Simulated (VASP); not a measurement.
# MgB2C2 (Pnnm) in VASP: single point with LDA

Aim: the single point of MgB2C2 with LDA.

Program: VASP 6.6.1. These are calculated values, not measurements. Logs are shortened: lines on timing, memory, paths and dates and some standing lists are left out, and cuts for length are marked.

## Step 1: The cell of the first run

Symmetry: Pnnm, No. 58, orthorhombic system. The conventional cell has a = 4.584 Å, b = 7.064 Å, c = 2.745 Å, α = 90.00°, β = 90.00°, γ = 90.00°. Within 3.0 Å of Mg (site symmetry 2/m) lie 6 C at 2.30 to 2.36 Å and 6 B at 2.39 to 2.41 Å and 2 Mg at 2.75 Å. B (site symmetry m) has 3 C at 1.56 to 1.57 Å within 2.1 Å. C (site symmetry m) has 3 B at 1.56 to 1.57 Å within 2.1 Å.

## Step 2: Single point, LDA

The input, INCAR:

```
SYSTEM = MgB2C2
ALGO = Normal ; EDIFF = 1E-7
ENCUT = 520 ; ISIF = 2
ISMEAR = -1 ; LASPH = .TRUE.
LCHARG = .FALSE. ; LREAL = Auto
LWAVE = .FALSE. ; NBANDS = 90
NELM = 80 ; PREC = Accurate
SIGMA = 0.01
```

The input, KPOINTS:

```
k-points
0
G
  3 2 1
  0 0 0
```

The input, POSCAR:

```
MgB2C2
1.0
    4.5839536300      0.0000000000      0.0000000000
    0.0000000000      7.0641411600      0.0000000000
    0.0000000000      0.0000000000     10.9814214800
Mg B C
8 16 16
Direct
    0.5000000000      0.5000000000      0.1250000000
    0.0000000000      0.0000000000      0.0000000000
    0.5000000000      0.5000000000      0.3750000000
    0.0000000000      0.0000000000      0.2500000000
    0.5000000000      0.5000000000      0.6250000000
    0.0000000000      0.0000000000      0.5000000000
    0.5000000000      0.5000000000      0.8750000000
    0.0000000000      0.0000000000      0.7500000000
    0.8846869081      0.7292737019      0.1250000000
    0.1153130919      0.2707262981      0.1250000000
    0.6153130919      0.2292737019      0.0000000000
    0.3846869081      0.7707262981      0.0000000000
    0.8846869081      0.7292737019      0.3750000000
    0.1153130919      0.2707262981      0.3750000000
    0.6153130919      0.2292737019      0.2500000000
    0.3846869081      0.7707262981      0.2500000000
    0.8846869081      0.7292737019      0.6250000000
    0.1153130919      0.2707262981      0.6250000000
    0.6153130919      0.2292737019      0.5000000000
    0.3846869081      0.7707262981      0.5000000000
    0.8846869081      0.7292737019      0.8750000000
    0.1153130919      0.2707262981      0.8750000000
    0.6153130919      0.2292737019      0.7500000000
    0.3846869081      0.7707262981      0.7500000000
    0.7831092428      0.2205785996      0.1250000000
    0.2168907572      0.7794214004      0.1250000000
    0.7168907572      0.7205785996      0.0000000000
    0.2831092428      0.2794214004      0.0000000000
    0.7831092428      0.2205785996      0.3750000000
    0.2168907572      0.7794214004      0.3750000000
    0.7168907572      0.7205785996      0.2500000000
    0.2831092428      0.2794214004      0.2500000000
    0.7831092428      0.2205785996      0.6250000000
    0.2168907572      0.7794214004      0.6250000000
    0.7168907572      0.7205785996      0.5000000000
    0.2831092428      0.2794214004      0.5000000000
    0.7831092428      0.2205785996      0.8750000000
    0.2168907572      0.7794214004      0.8750000000
    0.7168907572      0.7205785996      0.7500000000
    0.2831092428      0.2794214004      0.7500000000
```

Potentials or basis: VASP PAW LDA potentials, release 64 (Mg, B, C).

Started as:

```bash
> cat potpaw_LDA.64/Mg/POTCAR potpaw_LDA.64/B/POTCAR potpaw_LDA.64/C/POTCAR > POTCAR
> mpirun -np 1 vasp_std > vasp.out
```

OUTCAR:

```text
SYSTEM = MgB2C2
   EDIFF = 1E-7
   ENCUT = 520
   ISIF = 2
   ISMEAR = -1
   LASPH = .TRUE.
   LREAL = Auto
   NELM = 80
   PREC = Accurate

 ion  position               nearest neighbor table
   1  0.500  0.500  0.125-  27 2.30  28 2.30  31 2.30  32 2.30  25 2.36  26 2.36   9 2.39  10 2.39
                            15 2.41  16 2.41  11 2.41  12 2.41   3 2.75   7 2.75
   2  0.000  0.000  0.000-  25 2.30  26 2.30  37 2.30  38 2.30  27 2.36  28 2.36  11 2.39  12 2.39
                            21 2.41  22 2.41   9 2.41  10 2.41   4 2.75   8 2.75
   3  0.500  0.500  0.375-  31 2.30  32 2.30  35 2.30  36 2.30  29 2.36  30 2.36  13 2.39  14 2.39
                            19 2.41  20 2.41  15 2.41  16 2.41   1 2.75   5 2.75
   4  0.000  0.000  0.250-  25 2.30  26 2.30  29 2.30  30 2.30  31 2.36  32 2.36  15 2.39  16 2.39
                             9 2.41  10 2.41  13 2.41  14 2.41   2 2.75   6 2.75
   5  0.500  0.500  0.625-  35 2.30  36 2.30  39 2.30  40 2.30  33 2.36  34 2.36  17 2.39  18 2.39
                            23 2.41  24 2.41  19 2.41  20 2.41   3 2.75   7 2.75
   6  0.000  0.000  0.500-  29 2.30  30 2.30  33 2.30  34 2.30  35 2.36  36 2.36  19 2.39  20 2.39
                            13 2.41  14 2.41  17 2.41  18 2.41   4 2.75   8 2.75
   7  0.500  0.500  0.875-  27 2.30  28 2.30  39 2.30  40 2.30  37 2.36  38 2.36  21 2.39  22 2.39
                            23 2.41  24 2.41  11 2.41  12 2.41   1 2.75   5 2.75
   8  0.000  0.000  0.750-  33 2.30  34 2.30  37 2.30  38 2.30  39 2.36  40 2.36  23 2.39  24 2.39
                            17 2.41  18 2.41  21 2.41  22 2.41   2 2.75   6 2.75
   9  0.885  0.729  0.125-  26 1.56  27 1.57  31 1.57   1 2.39   4 2.41   2 2.41
[... 39 lines left out ...]
 A1 = (   4.5839536300,   0.0000000000,   0.0000000000)
 A2 = (   0.0000000000,   7.0641411600,   0.0000000000)
 A3 = (   0.0000000000,   0.0000000000,  10.9814214800)

Analysis of symmetry for initial positions (statically):
=====================================================================
 Subroutine PRICEL returns following result:

  LATTYP: Found a simple orthorhombic cell.
 ALAT       =     2.7453553700
 B/A-ratio  =     1.6697123003
 C/A-ratio  =     2.5731244986

  Lattice vectors:

 A1 = (   0.0000000000,   0.0000000000,   2.7453553700)
 A2 = (   4.5839536300,   0.0000000000,   0.0000000000)
 A3 = (   0.0000000000,   7.0641411600,   0.0000000000)

   4 primitive cells build up your supercell.

 Routine SETGRP: Setting up the symmetry group for a
 simple orthorhombic supercell.

 Subroutine GETGRP returns: Found  8 space group operations
 (whereof  4 operations were pure point group operations)
 out of a pool of  8 trial point group operations.

The static configuration has the point symmetry C_2h.
 The point group associated with its full space group is D_2h.

Analysis of symmetry for dynamics (positions and initial velocities):
=====================================================================
 Subroutine PRICEL returns following result:

  LATTYP: Found a simple orthorhombic cell.
 ALAT       =     2.7453553700
 B/A-ratio  =     1.6697123003
 C/A-ratio  =     2.5731244986

  Lattice vectors:

 A1 = (   0.0000000000,   0.0000000000,   2.7453553700)
 A2 = (   4.5839536300,   0.0000000000,   0.0000000000)
 A3 = (   0.0000000000,   7.0641411600,   0.0000000000)

   4 primitive cells build up your supercell.

 Routine SETGRP: Setting up the symmetry group for a
 simple orthorhombic supercell.

 Subroutine GETGRP returns: Found  8 space group operations
 (whereof  4 operations were pure point group operations)
 out of a pool of  8 trial point group operations.

The dynamic configuration has the point symmetry C_2h.
 The point group associated with its full space group is D_2h.

 Subroutine INISYM returns: Found  8 space group operations
 (whereof  4 operations are pure point group operations),
 and found     4 'primitive' translations

----------------------------------------------------------------------------------------

                                     Primitive cell

  volume of cell :      88.8993

  direct lattice vectors                    reciprocal lattice vectors
     0.000000000  0.000000000  2.745355370     0.000000000  0.000000000  0.364251569
     4.583953630  0.000000000  0.000000000     0.218152294  0.000000000  0.000000000
[... 21 lines left out ...]
                 3           9
                 4          10
                 5          11
                 6          12
                 7          25
                 8          26
                 9          27
                10          28

----------------------------------------------------------------------------------------

 KPOINTS: k-points

Automatic generation of k-mesh.
 Grid dimensions read from file:
 generate k-points for:    3    2    1

 Generating k-lattice:

  Cartesian coordinates                     Fractional coordinates (reciprocal lattice)
     0.072717431  0.000000000  0.000000000     0.333333333  0.000000000  0.000000000
     0.000000000  0.070780013  0.000000000     0.000000000  0.500000000  0.000000000
     0.000000000  0.000000000  0.091062892     0.000000000  0.000000000  1.000000000

  Length of vectors
     0.072717431  0.070780013  0.091062892

  Shift w.r.t. Gamma in fractional coordinates (k-lattice)
     0.000000000  0.000000000  0.000000000

 Subroutine IBZKPT returns following result:
 ===========================================

 Found      4 irreducible k-points:

 Following reciprocal coordinates:
            Coordinates               Weight
  0.000000  0.000000  0.000000      1.000000
  0.333333  0.000000  0.000000      2.000000
  0.000000  0.500000  0.000000      1.000000
  0.333333  0.500000  0.000000      2.000000
   k-points           NKPTS =      4   k-points in BZ     NKDIM =      4   number of bands    NBANDS=     90
   number of dos      NEDOS =    301   number of ions     NIONS =     40
   total plane-waves  NPLWV = 163296
   dimension x,y,z NGX =    36 NGY =   54 NGZ =   84
   dimension x,y,z NGXF=    72 NGYF=  108 NGZF=  168
   ions per type =               8  16  16
   NGX,Y,Z   is equivalent  to a cutoff of  13.06, 12.71, 12.72 a.u.
   NGXF,Y,Z  is equivalent  to a cutoff of  26.11, 25.42, 25.43 a.u.
 SYSTEM =  MgB2C2
   PREC   = accura    normal or accurate (medium, high low for compatibility)
   ISTART =      0    job   : 0-new  1-cont  2-samecut
   ICHARG =      2    charge: 1-file 2-atom 10-const
   ISPIN  =      1    spin polarized calculation?
   LNONCOLLINEAR =      F non collinear calculations
   LSORBIT =      F    spin-orbit coupling
   LASPH  =      T    aspherical Exc in radial PAW
   ENCUT  =  520.0 eV  38.22 Ry    6.18 a.u.   8.52 13.13 20.42*2*pi/ulx,y,z
   NELM   =     80;   NELMIN=  2; NELMDL= -5     # of ELM steps
   EDIFF  = 0.1E-06   stopping-criterion for ELM
   LREAL  =      T    real-space projection
   EDIFFG = 0.1E-05   stopping-criterion for IOM
   NSW    =      0    number of steps for IOM
   IBRION =     -1    ionic relax: 0-MD 1-quasi-New 2-CG
   NFREE  =      0    steps in history (QN), initial steepest desc. (CG)
   ISIF   =      2    stress and relaxation
   ISYM   =      2    0-nonsym 1-usesym 2-fastsym
   POTIM  = 0.5000    time-step for ionic-motion
   TEBEG  =    0.0;   TEEND  =   0.0 temperature during run
   PSTRESS=    0.0 pullay stress
   NELECT =     128.0000    total number of electrons
   NUPDOWN=      -1.0000    fix difference up-down
   EMIN   =  10.00;   EMAX   =-10.00  energy-range for DOS
   EFERMI =   0.00;   METHOD = LEGACY
   ISMEAR =    -1;   SIGMA  =   0.01  broadening in eV -4-tet -1-fermi 0-gaus
   EFERMI_NEDOS =   21; number of points for ismear=-14 and -15
   IALGO  =     38    algorithm
   IMIX   =      4    mixing-type and parameters
     AMIX     =   0.40;   BMIX     =  1.00
     AMIX_MAG =   1.60;   BMIX_MAG =  1.00
  volume/ion in A,a.u.               =       8.89        59.99
  Fermi-wavevector in a.u.,A,eV,Ry     =   1.164552  2.200684 18.451958  1.356181
  Thomas-Fermi vector in A             =   2.301088
   LORBIT       =      0    0 simple, 1 ext, 2 COOP (PROOUT), +10 PAW based schemes
   GGA     = CA    functional components
   LHFCALC =     F    Hartree Fock is set to
   AEXX    =    0.0000 exact exchange contribution
   IVDW    =     0    specifies the selected vdW correction
   LEPSILON=     F    determine dielectric tensor
   LRPA    =     F    only Hartree local field effects (RPA)
 non-spin polarized calculation
  energy-cutoff  :      520.00
  volume of cell :      355.60
 maximum number of plane-waves:      9631
 NGX is ok and might be reduce to    36
   NGX = 17   NGY = 27   NGZ = 41

 number of electron     127.9999985 magnetization

 Free energy of the ion-electron system (eV)
  ---------------------------------------------------
  ext. energy  EPLUGINS =         0.00000000
  ---------------------------------------------------
  free energy    TOTEN  =      -303.23804769 eV

  energy without entropy =     -303.23804769  energy(sigma->0) =     -303.23804769

 E-fermi :   5.2399     XC(G=0): -11.1024

 val. band max:        4.9888797304   @ k =   0.0000   0.0000   0.0000
 cond. band min:       6.1294964770   @ k =   0.0000   0.0000   0.0000
 fundamental gap:      1.1406167466
 Fermi energy:         5.2399484320

 k-point     1 :       0.0000    0.0000    0.0000
  band No.  band energies     occupation
      1     -10.1086      2.00000
      2      -9.4380      2.00000
      3      -9.1922      2.00000
      4      -9.1922      2.00000
      5      -8.5836      2.00000
      6      -8.5836      2.00000
[... 305 lines left out ...]
     75      10.3466      0.00000
     76      10.3466      0.00000
 [bands above 76 left out]

------------------------ aborting loop because EDIFF is reached ----------------------------------------

  FORCE on cell =-STRESS in cart. coord.  units (eV):
  Direction    XX          YY          ZZ          XY          YZ          ZX
  --------------------------------------------------------------------------------------
  -------------------------------------------------------------------------------------
  Total       -0.8611987     -0.7850974     -0.5948033     -0.0000000      0.0000000      0.0000000
  in kB       -3.8802152     -3.5373333     -2.6799444     -0.0000000      0.0000000      0.0000000
  external PRESSURE =      -3.3658310 kB  Pullay stress =       0.0000000 kB

 VOLUME and BASIS-vectors are now :
 -----------------------------------------------------------------------------
  energy-cutoff  :      520.00
  volume of cell :      355.60
      direct lattice vectors                 reciprocal lattice vectors
     4.583953630  0.000000000  0.000000000     0.218152294  0.000000000  0.000000000
     0.000000000  7.064141160  0.000000000     0.000000000  0.141560025  0.000000000
     0.000000000  0.000000000 10.981421480     0.000000000  0.000000000  0.091062892

 POSITION                                       TOTAL-FORCE (eV/Angst)
 -----------------------------------------------------------------------------------
      2.29198      3.53207      1.37268         0.000000     -0.000000     -0.000000
      0.00000      0.00000      0.00000         0.000000     -0.000000     -0.000000
      2.29198      3.53207      4.11803         0.000000     -0.000000     -0.000000
      0.00000      0.00000      2.74536         0.000000     -0.000000     -0.000000
      2.29198      3.53207      6.86339         0.000000     -0.000000     -0.000000
      0.00000      0.00000      5.49071         0.000000     -0.000000     -0.000000
[... 32 lines left out ...]
      3.28619      5.09027      8.23607         0.004755     -0.013836     -0.000000
      1.29776      1.97387      8.23607        -0.004755      0.013836     -0.000000
 -----------------------------------------------------------------------------------
    total drift:                                0.000000      0.000000      0.000000

  FREE ENERGIE OF THE ION-ELECTRON SYSTEM (eV)
  ---------------------------------------------------
  free  energy   TOTEN  =      -303.2380476850 eV

  energy  without entropy=     -303.2380476850  energy(sigma->0) =     -303.23804769
```

It took 4 min on 1 thread of Intel Xeon Platinum 8259CL at 2.50GHz (Skylake/Cascade Lake), shared host; peak memory 0.34 GiB.

Results:

- Free energy: -303.2380 eV
- Pressure: -0.3 GPa
- Largest force: 0.015 eV/Å
- Band gap on the k mesh: 1.14 eV

Forces in eV/Å, atoms in the order of the input:
```
Mg   0.000  0.000  0.000
Mg   0.000  0.000  0.000
Mg   0.000  0.000  0.000
Mg   0.000  0.000  0.000
Mg   0.000  0.000  0.000
Mg   0.000  0.000  0.000
Mg   0.000  0.000  0.000
Mg   0.000  0.000  0.000
B    0.002  0.000  0.000
B   -0.002  0.000  0.000
B   -0.002  0.000  0.000
B    0.002  0.000  0.000
B    0.002  0.000  0.000
B   -0.002  0.000  0.000
B   -0.002  0.000  0.000
B    0.002  0.000  0.000
B    0.002  0.000  0.000
B   -0.002  0.000  0.000
B   -0.002  0.000  0.000
B    0.002  0.000  0.000
B    0.002  0.000  0.000
B   -0.002  0.000  0.000
B   -0.002  0.000  0.000
B    0.002  0.000  0.000
C   -0.005 -0.014  0.000
C    0.005  0.014  0.000
C    0.005 -0.014  0.000
C   -0.005  0.014  0.000
C   -0.005 -0.014  0.000
C    0.005  0.014  0.000
C    0.005 -0.014  0.000
C   -0.005  0.014  0.000
C   -0.005 -0.014  0.000
C    0.005  0.014  0.000
C    0.005 -0.014  0.000
C   -0.005  0.014  0.000
C   -0.005 -0.014  0.000
C    0.005  0.014  0.000
C    0.005 -0.014  0.000
C   -0.005  0.014  0.000
```

Caveat: the k points lie up to 0.57 Å⁻¹ apart. A k mesh can miss the band edges.
